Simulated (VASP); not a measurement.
A run of VASP 6.6.1:

The input INCAR:

```
SYSTEM = CaIr2
PREC = Accurate
ENCUT = 520
EDIFF = 1E-7
ISMEAR = -1
SIGMA = 0.05
LREAL = .False.
LASPH = .True.
NELM = 100
ALGO = Normal
ISIF = 2
LWAVE = .False.
LCHARG = .True.
GGA = PE
LELF = .True.
LVHAR = .True.
NBANDS = 37
```

The input KPOINTS:

```
Automatic mesh
0
Gamma
  6 6 6
  0 0 0
```

POSCAR

```
CaIr2
1.0
    0.0000000000      3.7711580356      3.7711580356
    3.7711580356      0.0000000000      3.7711580356
    3.7711580356      3.7711580356      0.0000000000
Ir Ca
4 2
Direct
    0.1420760000      0.1196690000      0.6206370000
    0.1146160000      0.6176480000      0.1383730000
    0.6231800000      0.1303590000      0.1278470000
    0.1210790000      0.1281680000      0.1235780000
    0.4894410000      0.5084490000      0.4997490000
    0.7453280000      0.7580950000      0.7445660000
```

Potentials or basis: VASP PAW PBE potentials, release 64 (Ir, Ca_sv).

Run with:

```sh
$ cat potpaw_PBE.64/Ir/POTCAR potpaw_PBE.64/Ca_sv/POTCAR > POTCAR
$ mpirun -np 1 vasp_std > vasp.out
```

Hardware: 1 thread of Intel(R) Xeon(R) 6975P-C (Granite Rapids) (shared host).

How long does it take, and how much memory?

Run time: 8.1 min on 1 thread of Intel(R) Xeon(R) 6975P-C (Granite Rapids), on a shared host, peak memory 0.48 GiB. Counts: scf iterations 17, k points 112.
